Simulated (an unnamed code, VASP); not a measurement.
# Cross-check of Sn16O31 (V_O1) between VASP and the unnamed code

Wanted: the spread between two codes on one cell, functional and k mesh. Of the first pair: The structure shown is the start of the unnamed-code relaxation below; VASP solves that cell, so the two are compared at the walk's first step.

Program: the unnamed code. Level of theory: plane waves, with VASP 6.6.1 beside it; r2SCAN. Results are calculated unless marked as measured.

## Step 1: The starting structure

The cell holds 47 atoms: 16 Sn and 31 O. Its edges and angles: a = 11.473 Å, b = 11.470 Å, c = 6.731 Å, α = 54.1°, β = 54.1°, γ = 71.9°. It derives from SnO2 (SnO2 (Pnnm)). Nearest the centre at fractional (0.493, 0.507, 0.694): Sn13 at 2.03 Å, Sn15 at 2.06 Å, Sn2 at 2.09 Å, O32 at 2.65 Å, O28 at 2.85 Å, O22 at 2.86 Å, O27 at 2.88 Å, O44 at 2.89 Å. The cell carries charge +1.

As a file:

```
Sn O
1.0
     0.00000    9.52114    6.40124
     9.51794    0.00000    6.40124
     4.75897    4.76057    0.00000
Sn O
16 31
Direct
  0.12430 0.12414 0.25883
  0.37658 0.37379 0.74276
  0.00498 0.00205 0.99160
  0.25216 0.25479 0.49521
  0.12565 0.61986 0.25634
  0.37602 0.87188 0.75793
  0.00188 0.50375 0.98957
  0.25245 0.74840 0.49297
  0.62294 0.12289 0.26045
  0.87179 0.37768 0.74602
  0.50508 0.99878 0.99472
  0.75133 0.25114 0.50458
  0.62024 0.62228 0.25809
  0.87693 0.87022 0.75121
  0.50505 0.50168 0.99158
  0.75335 0.75407 0.49038
  0.99962 0.49459 0.31066
  0.24660 0.24616 0.81591
  0.22512 0.03134 0.73922
  0.47363 0.27666 0.25640
  0.03159 0.21831 0.74937
  0.27847 0.46715 0.25160
  0.25311 0.24891 0.19777
  0.50089 0.99522 0.69525
  0.00020 0.99611 0.30435
  0.24972 0.75482 0.79839
  0.21748 0.52906 0.75679
  0.47711 0.77745 0.24294
  0.03328 0.72255 0.74544
  0.28000 0.97665 0.24057
  0.24810 0.74757 0.19228
  0.49750 0.50118 0.30099
  0.75209 0.24992 0.79700
  0.72445 0.02659 0.75512
  0.96739 0.27621 0.25313
  0.53197 0.22398 0.73988
  0.77650 0.46895 0.26052
  0.75016 0.24543 0.19480
  0.99638 0.00018 0.70313
  0.49495 0.00050 0.30852
  0.75036 0.75530 0.79984
  0.72060 0.53054 0.74256
  0.97418 0.77485 0.25599
  0.52383 0.72109 0.75991
  0.77431 0.97556 0.24830
  0.74685 0.74726 0.19511
  0.99724 0.50323 0.69820
```

## Step 2: unnamed code: relaxation, r2SCAN

The unnamed code runs on its default PAW (the set named soft_2) files.

The two programs are compared at the cell with which this relaxation starts, whose forces are those of its first step.

Input file input.yaml:

```yaml
crystal:
  lattice:
    - [0.0, 4.76057155, 3.20062009]
    - [4.75896834, 0.0, 3.20062009]
    - [4.75896834, 4.76057155, 0.0]
  atoms:
    - { symbol: Sn, position: [0.25, 0.25, 0.25] }
    - { symbol: Sn, position: [0.75, 0.75, 0.75] }
    - { symbol: Sn, position: [0.0, 0.0, 0.0] }
    - { symbol: Sn, position: [0.5, 0.5, 0.5] }
    - { symbol: O, position: [0.00015972, 0.99984028, 0.30590462] }
    - { symbol: O, position: [0.50015972, 0.49984028, 0.80590462] }
    - { symbol: O, position: [0.44409538, 0.05590462, 0.74984028] }
    - { symbol: O, position: [0.94409538, 0.55590462, 0.24984028] }
    - { symbol: O, position: [0.05590462, 0.44409538, 0.75015972] }
    - { symbol: O, position: [0.55590462, 0.94409538, 0.25015972] }
    - { symbol: O, position: [0.49984028, 0.50015972, 0.19409538] }
    - { symbol: O, position: [0.99984028, 0.00015972, 0.69409538] }
  supercell: [2, 2, 1]
  defects: [{ vacancy: 23 }]
total_charge: 1
basis:
  ecutwfc: 500
  xc_grid: 2
hamiltonian:
  xc: r2scan
kpoints:
  mp_grid: { grid: [1, 1, 1], shift: [0.25, 0.25, 0.25] }
magnetization:
  spin_polarized: true
  initial_magnetization: 1
  spin_locking: { lock_magnetization: hard }
scf:
  occupations: { method: fixed }
  max_iter: 80
output:
  forces: true
  charged_corrections:
    epsilon: [4.54, 4.54, 4.85]
    static_epsilon: [13.38, 13.38, 10.24]
relax:
  f_tol: 0.02
  max_steps: 80
  random_displacement: { amplitude: 0.05, seed: 6653 }
checkpoint:
  write: "../qp1_M1.relax.run"
  compress: false
  write_wavefunctions: true
  write_every: 100000
```

On the command line:

```sh
$ dft run input.yaml --threads 4 --pin off --max-ram 6594MiB --backend cpu --events-out ev --progress --plain --runs-dir out
```

Numbers of over 12 decimals in the logs are rounded to 6 here.

Log:

```text
Warning: This run holds its total moment fixed (magnetization.spin_locking.lock_magnetization: hard) and mixes its density by anderson or broyden (scf.mixing.algorithm, typed or taken by auto). Slabs with a fixed moment have converged under broyden above another state at the same moment, at the default mixing steps and at smaller ones, and under scf.lower_state_search: standard, light or off a state that such a mixer [...]
Engine: dft, aarch64-unknown-linux-gnu
Pseudopotentials: kind: paw
Pseudopotential: Sn, paw, valence charge 14, recommended cutoff 500 eV (meta_gga), Sn.paw
Pseudopotential: O, paw, valence charge 6, recommended cutoff 500 eV (meta_gga), O.paw
Functional definition: r2SCAN
  parameter k0 = 0.174
  parameter k1 = 0.065
  parameter a1 = 4.9479
  exchange = r2scan_x(k0 = k0, k1 = k1, a1 = a1)
  correlation = r2scan_c
Crystal: 47 atoms, lattice volume = 580.091 Å³
Basis set: ecut = 500 eV, 14731 PW (Γ), exchange–correlation on 180×180×100 points (8 copies of the dense FFT grid, shifted against one another)
Bands: 252, of which v1, the nominal top of the filled ones, is band 205 counted from 1 (204 counted from 0)
Symmetry: 1 space group operations
k-points: 1
Non-local potential: Sn, projectors of the file, l = 0: 2, l = 1: 2, l = 2: 2, l = 3: 2
Non-local potential: O, projectors of the file, l = 0: 2, l = 1: 2, l = 2: 1
PAW form: soft (Blöchl's): semilocal exchange-correlation on the pseudo side does not see the compensation charge
PAW frozen core: Sn, regenerated for the run's functional (the file was generated under x = pbe(κ = 0.804, μ = 0.219515), c = pbe(β = 0.066725))
PAW frozen core: O, regenerated for the run's functional (the file was generated under x = pbe(κ = 0.804, μ = 0.219515), c = pbe(β = 0.066725))
PAW one-centre angular grid: Sn, 590 points (default); XC on 249 of its mesh's 2787 points in the sphere
PAW one-centre angular grid: O, 302 points (default); XC on 160 Gauss nodes
Initial density: superposition of atomic densities (chi_scale 0.1, normalization cell, long waves kept (reshape's long-wave potential 0.32 eV rms))
Starting moments: Σ|m| = 1 μB on 47 of 47 sites
Initial wavefunctions: pseudopotential atomic-orbital guess
Functional: x = r2scan, c = r2scan; τ floored in thin density (d = 2e-4 eV/Å³)
SCF iter   1: F=—  HF=-114262.974793 eV  |F-HF|=—  |Δ(HF+E_count)|=         —  Δρ=4.80e-2 (↑4.63e-2 ↓4.80e-2)  dr2=3.85e1  dr2_τ=1.15e0  dr2_m=4.18e-2  M=1.000 μB ∫|m|=1.031 μB  β_m=1.20  ethr=3.10e-3  ⟨swp⟩=4.0  Hψ=1674  notcnv=0  defer=88
preconditioner: auto → Resta (q_TF=auto, 2.574 Å⁻¹)  ε∞=3.2  [insulator: Δε(μ)=1.258 eV  Ē_g=20.957 eV  n_scr=168 (ndim 8)  ℏωp=31.2 eV  f_vac=0.000  ε∞_Penn≈3.2]
spin=Collinear: Resta preconditioning applied to the charge; magnetization (m = ρ↑ − ρ↓) channel mixes plain (no charge-response kernel on spin).
SCF iter   2: F=—  HF=-114258.491271 eV  |F-HF|=—  |Δ(HF+E_count)|=    4.48e0  Δρ=3.10e-2 (↑3.10e-2 ↓3.06e-2)  dr2=1.43e1  dr2_τ=1.09e-1  dr2_m=1.08e-3  M=1.000 μB ∫|m|=1.097 μB  β_m=1.20  ethr=3.10e-3  ⟨swp⟩=2.0  Hψ=680  notcnv=0  defer=88  κ⁻¹=1.0e0(r=1)
SCF iter   3: F=—  HF=-114257.731733 eV  |F-HF|=—  |Δ(HF+E_count)|=   7.60e-1  Δρ=1.57e-2 (↑1.55e-2 ↓1.57e-2)  dr2=2.82e0  dr2_τ=3.54e-2  dr2_m=6.26e-4  M=1.000 μB ∫|m|=1.118 μB  β_m=1.20  ethr=3.10e-3  ⟨swp⟩=3.0  Hψ=898  notcnv=0  defer=88  κ⁻¹=9.1e-2(r=2)
SCF iter   4: F=—  HF=-114257.584437 eV  |F-HF|=—  |Δ(HF+E_count)|=   1.47e-1  Δρ=6.67e-3 (↑6.67e-3 ↓6.58e-3)  dr2=4.55e-1  dr2_τ=1.16e-2  dr2_m=2.54e-4  M=1.000 μB ∫|m|=1.111 μB  β_m=1.20  ethr=6.89e-4  ⟨swp⟩=2.5  Hψ=697  notcnv=0  defer=90  κ⁻¹=1.7e-2(r=3)
SCF iter   5: F=—  HF=-114257.576028 eV  |F-HF|=—  |Δ(HF+E_count)|=   8.41e-3  Δρ=1.56e-3 (↑1.56e-3 ↓1.52e-3)  dr2=2.90e-2  dr2_τ=6.32e-4  dr2_m=1.71e-4  M=1.000 μB ∫|m|=1.105 μB  β_m=1.20  ethr=1.11e-4  ⟨swp⟩=2.0  Hψ=582  notcnv=0  defer=91  κ⁻¹=3.4e-4(r=4)
SCF iter   6: F=—  HF=-114257.593608 eV  |F-HF|=—  |Δ(HF+E_count)|=   1.76e-2  Δρ=8.48e-4 (↑7.55e-4 ↓8.48e-4)  dr2=6.83e-3  dr2_τ=1.40e-4  dr2_m=2.05e-4  M=1.000 μB ∫|m|=1.109 μB  β_m=1.20  ethr=7.09e-6  ⟨swp⟩=2.0  Hψ=698  notcnv=0  defer=91  κ⁻¹=2.3e-4(r=5)
SCF iter   7: F=—  HF=-114257.600082 eV  |F-HF|=—  |Δ(HF+E_count)|=   6.47e-3  Δρ=2.55e-4 (↑2.33e-4 ↓2.55e-4)  dr2=7.31e-4  dr2_τ=1.48e-5  dr2_m=8.29e-6  M=1.000 μB ∫|m|=1.108 μB  β_m=1.20  ethr=1.67e-6  ⟨swp⟩=2.0  Hψ=873  notcnv=0  defer=91  κ⁻¹=3.1e-5(r=6)
[...]
k-point 0 ↓: bands = [... 201 lower, 8.1839, 8.2022, 8.6151, 10.5595, 12.3653, 13.0518, 13.2342, 14.2130, ... 43 higher]
--- Relaxed structure (5 steps of the walk, 5 accepted, 0 SCFs on fresh bases) ---
  F+E_penalty+E_count = -114259.20114416 eV   max|allowed force component| = 1.404e-2 eV/Å
  atoms:
    - { symbol: Sn, position: [0.123212, 0.122434, 0.250491] }
    - { symbol: Sn, position: [0.368114, 0.367281, 0.758222] }
    - { symbol: Sn, position: [0.000337311, -0.000418453, -0.0033542] }
    - { symbol: Sn, position: [0.249406, 0.248745, 0.496509] }
    - { symbol: O, position: [0.00032601, 0.499567, 0.306910] }
    - { symbol: O, position: [0.248778, 0.248174, 0.803102] }
    - { symbol: O, position: [0.222099, 0.027846, 0.748636] }
    - { symbol: O, position: [0.473115, 0.280715, 0.238930] }
    - { symbol: O, position: [0.028516, 0.221353, 0.748640] }
    - { symbol: O, position: [0.281449, 0.472416, 0.238589] }
    - { symbol: O, position: [0.248032, 0.247307, 0.195500] }
    - { symbol: O, position: [0.500360, -0.000503275, 0.695589] }
    - { symbol: Sn, position: [0.124540, 0.625747, 0.249687] }
    - { symbol: Sn, position: [0.374164, 0.875399, 0.750441] }
    - { symbol: Sn, position: [0.000363002, 0.499555, 0.00178056] }
    - { symbol: Sn, position: [0.249073, 0.750815, 0.500791] }
    - { symbol: O, position: [0.000324983, 0.999529, 0.302241] }
    - { symbol: O, position: [0.249574, 0.750349, 0.806100] }
    - { symbol: O, position: [0.225701, 0.527221, 0.754930] }
    - { symbol: O, position: [0.472629, 0.774295, 0.261178] }
    - { symbol: O, position: [0.028277, 0.720889, 0.748964] }
    - { symbol: O, position: [0.279010, 0.971654, 0.247393] }
    - { symbol: O, position: [0.253367, 0.746546, 0.195056] }
    - { symbol: Sn, position: [0.626448, 0.123816, 0.249878] }
    - { symbol: Sn, position: [0.876050, 0.373430, 0.750448] }
    - { symbol: Sn, position: [0.500345, -0.000436237, 0.00192515] }
    - { symbol: Sn, position: [0.751561, 0.248372, 0.500835] }
    - { symbol: O, position: [0.500281, 0.499649, 0.322880] }
    - { symbol: O, position: [0.750887, 0.248897, 0.806306] }
    - { symbol: O, position: [0.721655, 0.027559, 0.748858] }
    - { symbol: O, position: [0.972360, 0.278209, 0.247572] }
    - { symbol: O, position: [0.527954, 0.224901, 0.755077] }
    - { symbol: O, position: [0.775020, 0.471916, 0.261094] }
    - { symbol: O, position: [0.747238, 0.252724, 0.195086] }
    - { symbol: O, position: [1.000298, -0.000457963, 0.691848] }
    - { symbol: Sn, position: [0.632453, 0.631754, 0.230047] }
    - { symbol: Sn, position: [0.877375, 0.876656, 0.742068] }
    - { symbol: Sn, position: [0.500364, 0.499612, 0.021505] }
    - { symbol: Sn, position: [0.751172, 0.750536, 0.493243] }
    - { symbol: O, position: [0.500287, 0.999692, 0.306910] }
    - { symbol: O, position: [0.751603, 0.750914, 0.797823] }
    - { symbol: O, position: [0.719238, 0.526839, 0.746463] }
    - { symbol: O, position: [0.972066, 0.777814, 0.248796] }
    - { symbol: O, position: [0.527458, 0.718487, 0.746455] }
    - { symbol: O, position: [0.778555, 0.971411, 0.248855] }
    - { symbol: O, position: [0.752672, 0.751986, 0.186424] }
    - { symbol: O, position: [1.000318, 0.499561, 0.695450] }
```

It took 2.2 min on 4 threads of Arm Neoverse V2, shared host.

The column dr2 measures how far the density is from self-consistency, as an energy; F and HF (Harris–Foulkes) agree once it is small.

## Step 3: VASP: single point, r2SCAN, start cell, pair 1

The same cell, functional and mesh now go to VASP, with its own data sets.

Lines of VASP's logs that name or quote its potential files are left out.

Input file INCAR:

```
SYSTEM = Sn16O31
PREC = Accurate
ENCUT = 580
EDIFF = 1E-06
NELM = 200
ISMEAR = 0
SIGMA = 0.01
LREAL = Auto
ALGO = Normal
METAGGA = R2SCAN
LASPH = .TRUE.
NELECT = 409
NBANDS = 240
ISPIN = 2
MAGMOM = 0 0.02 0 0 0 0 0.01 0 0 0 0.01 0 0.02 0 0.02 0 0.01 0 0 0.03 0 0.03 0.01 0.01 0 0 0.02 0.02 0.01 0.01 0.01 0.05 0 0.01 0.01 0.02 0.02 0.01 0.01 0.01 0 0.03 0 0.03 0 0.01 0.01
LORBIT = 11
LWAVE = .FALSE.
LCHARG = .FALSE.
ISIF = 2
ISYM = 0
NUPDOWN = 1
GGA_COMPAT = .FALSE.
LMIXTAU = .TRUE.
NCORE = 2
```

Input file POSCAR:

```
Sn16O31
1.0
    0.0000000000      9.5211431054      6.4012401802
    9.5179366826      0.0000000000      6.4012401802
    4.7589683413      4.7605715527      0.0000000000
Sn O
16 31
Direct
    0.1242997697      0.1241441186      0.2588334386
    0.3765800774      0.3737877990      0.7427568630
    0.0049803433      0.0020536061      0.9915992101
    0.2521566722      0.2547874368      0.4952124367
    0.1256537131      0.6198632282      0.2563438028
    0.3760239673      0.8718798412      0.7579281093
    0.0018815863      0.5037515268      0.9895735519
    0.2524520136      0.7484004493      0.4929734224
    0.6229356399      0.1228867111      0.2604537320
    0.8717947332      0.3776809582      0.7460231502
    0.5050825342      0.9987840462      0.9947230940
    0.7513264524      0.2511424160      0.5045758269
    0.6202387347      0.6222779927      0.2580946917
    0.8769333842      0.8702152440      0.7512095376
    0.5050489518      0.5016848714      0.9915763590
    0.7533496262      0.7540713935      0.4903767067
    0.9996189884      0.4945872765      0.3106563256
    0.2465968535      0.2461579739      0.8159110782
    0.2251190006      0.0313377099      0.7392153947
    0.4736296313      0.2766552924      0.2563964197
    0.0315862214      0.2183078546      0.7493732689
    0.2784661593      0.4671549806      0.2516035804
    0.2531118172      0.2489085585      0.1977697755
    0.5008879314      0.9952190589      0.6952483097
    0.0002022783      0.9961132513      0.3043477161
    0.2497211658      0.7548213633      0.7983894375
    0.2174805985      0.5290584885      0.7567896121
    0.4771085427      0.7774541317      0.2429418979
    0.0332761024      0.7225486853      0.7454437830
    0.2800021879      0.9766507065      0.2405700842
    0.2481010209      0.7475677590      0.1922839864
    0.4974998309      0.5011821151      0.3009915720
    0.7520934739      0.2499201702      0.7970016550
    0.7244545276      0.0265897802      0.7551176848
    0.9673908646      0.2762145581      0.2531253077
    0.5319742754      0.2239770502      0.7398758229
    0.7764966973      0.4689547739      0.2605201519
    0.7501569079      0.2454329810      0.1947975612
    0.9963849229      0.0001786836      0.7031266150
    0.4949459967      0.0005043740      0.3085172274
    0.7503641703      0.7553017208      0.7998374379
    0.7206013370      0.5305448120      0.7425575920
    0.9741838226      0.7748485032      0.2559899375
    0.5238341687      0.7210919356      0.7599135685
    0.7743107945      0.9755599625      0.2482958410
    0.7468479131      0.7472634983      0.1951106357
    0.9972403660      0.5032346560      0.6981969976
```

Input file KPOINTS:

```
Points of the shifted mesh
1
Reciprocal
 0.2500000000  0.2500000000  0.2500000000 1
```

Potentials, in the order of the species: Sn_d and O (PBE family, release 64).

On the command line:

```sh
$ mpirun -np 8 vasp_std
```

Log:

```text
[banner, memory and clock lines left out]
running    8 mpi-ranks, on    1 nodes
[...]
|                                                                             |
|               ----> ADVICE to this user running VASP <----                  |
|                                                                             |
|     You enforced a specific xc type in the INCAR file but a different       |
|     [... a line on the potential file left out ...]
|     I HOPE YOU KNOW WHAT YOU ARE DOING!                                     |
|                                                                             |

 LDA part: xc-table for (None), standard interpolation
 POSCAR, INCAR and KPOINTS ok, starting setup
[...]
entering main loop
       N       E                     dE             d eps       ncg     rms          rms(c)
DAV:   1     0.897059698774E+04    0.89706E+04   -0.17103E+05   984   0.294E+03
DAV:   2     0.168600827310E+04   -0.72846E+04   -0.69824E+04   960   0.945E+02
DAV:   3    -0.504512203089E+03   -0.21905E+04   -0.20866E+04  1000   0.372E+02
DAV:   4    -0.803404293118E+03   -0.29889E+03   -0.29191E+03  1112   0.145E+02
DAV:   5    -0.818966388839E+03   -0.15562E+02   -0.15356E+02  1136   0.323E+01BRMIX: very serious problems
 the old and the new charge density differ
 old charge density:   410.00000 new  409.00000
    0.434E+01
DAV:   6    -0.724111784384E+03    0.94855E+02   -0.12302E+02  1416   0.709E+01    0.193E+01
DAV:   7    -0.672966368128E+03    0.51145E+02   -0.28669E+01  1336   0.236E+01    0.936E+00
DAV:   8    -0.709903318343E+03   -0.36937E+02   -0.10750E+01  1288   0.160E+01    0.517E+00
DAV:   9    -0.667395205316E+03    0.42508E+02   -0.64681E+00  1216   0.794E+00    0.198E+00
[...]
DAV:  20    -0.671984096628E+03    0.22565E-05   -0.25402E-06   768   0.910E-03    0.277E-03
DAV:  21    -0.671984104873E+03   -0.82448E-05   -0.48844E-06   800   0.920E-03    0.196E-03
DAV:  22    -0.671984105755E+03   -0.88185E-06   -0.90501E-07   616   0.404E-03
   1 F= -.67198411E+03 E0= -.67198411E+03  d E =-.707448E-14  mag=     1.0000
```

Hardware: 8 MPI ranks of Intel Xeon 6975P-C (Granite Rapids), shared host.

OUTCAR, selected parts (step 3):

```text
  Total       -8.4535735     -8.4177069     -5.3390934     -1.2253864      0.9045080      0.5478750
  in kB      -23.3482799    -23.2492182    -14.7462662     -3.3844461      2.4981986      1.5131991
  external PRESSURE =     -20.4479214 kB  Pullay stress =       0.0000000 kB

 POSITION                                       TOTAL-FORCE (eV/Angst)
 -----------------------------------------------------------------------------------
      2.41338      2.41567      1.59035        -0.109469     -0.481972     -0.710424
      7.09244      7.12142      4.80329        -0.055100     -0.291779     -2.312948
      4.73854      4.76800      0.04503         0.273836      0.448118     -0.829333
      4.78175      4.75831      3.24507        -0.589292      0.856676     -2.342101
      7.11975      2.41671      4.77223        -0.054514     -1.421235      0.443877
     11.90545      7.18835      7.98813         0.326988     -2.284062      0.154805
      9.50402      4.72885      3.23668         0.747028      0.746924     -1.694421
      9.46927      4.75047      6.40670         1.314150     -0.340898      1.075531
      2.40912      7.17097      4.77419        -1.182023     -0.559920      0.326659
      7.14504     11.85198      7.99819        -0.956380      1.633672     -0.760645
     14.24022      9.54441      9.62661         0.742008     -0.056457     -0.074418
      4.79162      9.55556      6.41704        -2.013218     -0.328788     -0.653960
      7.15107      7.13406      7.95365        -1.318088     -0.158830      2.183363
     11.85764     11.92559     11.18392         0.437067     -0.510790      1.155649
[...]
-----------------------------------------------------------------------------------
    total drift:                                0.012857     -0.000189      0.007711

  FREE ENERGIE OF THE ION-ELECTRON SYSTEM (eV)
  ---------------------------------------------------
  free  energy   TOTEN  =      -671.9841057547 eV

  energy  without entropy=     -671.9841057547  energy(sigma->0) =     -671.98410575

 magnetization (x)
# of ion       s       p       d       tot
------------------------------------------
    1        0.004   0.001   0.001   0.005
    2        0.023   0.027   0.015   0.065
    3        0.001   0.000  -0.000   0.001
    4        0.001  -0.001   0.000  -0.000
    5        0.002   0.000   0.000   0.002
    6        0.002  -0.000   0.000   0.002
    7        0.005  -0.001   0.003   0.008
    8        0.000  -0.001  -0.000  -0.001
    9        0.002  -0.000   0.000   0.002
   10        0.002   0.000   0.000   0.002
   11        0.004  -0.001   0.003   0.007
   12        0.000  -0.001  -0.000  -0.001
   13        0.025   0.034   0.018   0.077
[...]
--------------------------------------------------
tot          0.139   0.492   0.058   0.690

[... 2 further parts left out ...]
```

The run ends at a pressure of -2.04 GPa, with forces up to 2.6 eV/Å.

## Step 4: Differences

Known differences besides the potentials themselves: VASP starts from the moments at which the unnamed code ended; VASP keeps PBE cores, the unnamed code makes them for the functional; fixed occupations in the unnamed code, narrow Gaussian smearing in VASP; the cutoff is 500 eV in the unnamed code and 580 eV in VASP (PREC = Accurate, projectors in real space). Total energies have different zeros and are not compared.

Forces on 9 of the 47 atoms, those with the largest forces and the largest differences (eV/Å; atoms numbered as in POSCAR):

```
atom         unnamed x, y, z            VASP x, y, z
 Sn2  -0.103, -0.303, -2.353  -0.055, -0.292, -2.313
 Sn4   -0.588, 0.825, -2.307   -0.589, 0.857, -2.342
 Sn6    0.317, -2.241, 0.157    0.327, -2.284, 0.155
Sn10   -0.957, 1.598, -0.757   -0.956, 1.634, -0.761
Sn12  -1.961, -0.303, -0.625  -2.013, -0.329, -0.654
Sn13   -1.313, -0.187, 2.227   -1.318, -0.159, 2.183
Sn15    0.619, 0.284, -1.156    0.571, 0.228, -1.193
 O21    1.054, -1.034, 0.630    1.104, -1.086, 0.645
 O27    -1.311, 1.301, 0.970    -1.354, 1.348, 0.992
```

The forces differ by 24 meV/Å r.m.s., which is 3.0 % of the r.m.s. force of 0.800 eV/Å (both taken over all components). Moments aren't recorded for both runs of this pair, so they may hold unlike magnetic states. The cell carries a charge of +1 e against a uniform background, so its pressure also hangs on how the neutralising background is counted, and in a defect's cell a gap may be the spacing between its levels.

[end of part 1 of 2]

[Lines on the potential files, build, host, timing and source positions are cut from VASP's logs without a mark.]

[Logs are printed without paths, hosts, clocks, repeated set-up lines and the standing remarks that a program may print on its own settings, such as how far it seeks lower states.]

[Hosts, paths, dates, database ids (printed as entryN), source tags and the programs' standing remarks are cut or masked in the printed files.]

[VASP runs that did not converge can be left out without a line of their own.]
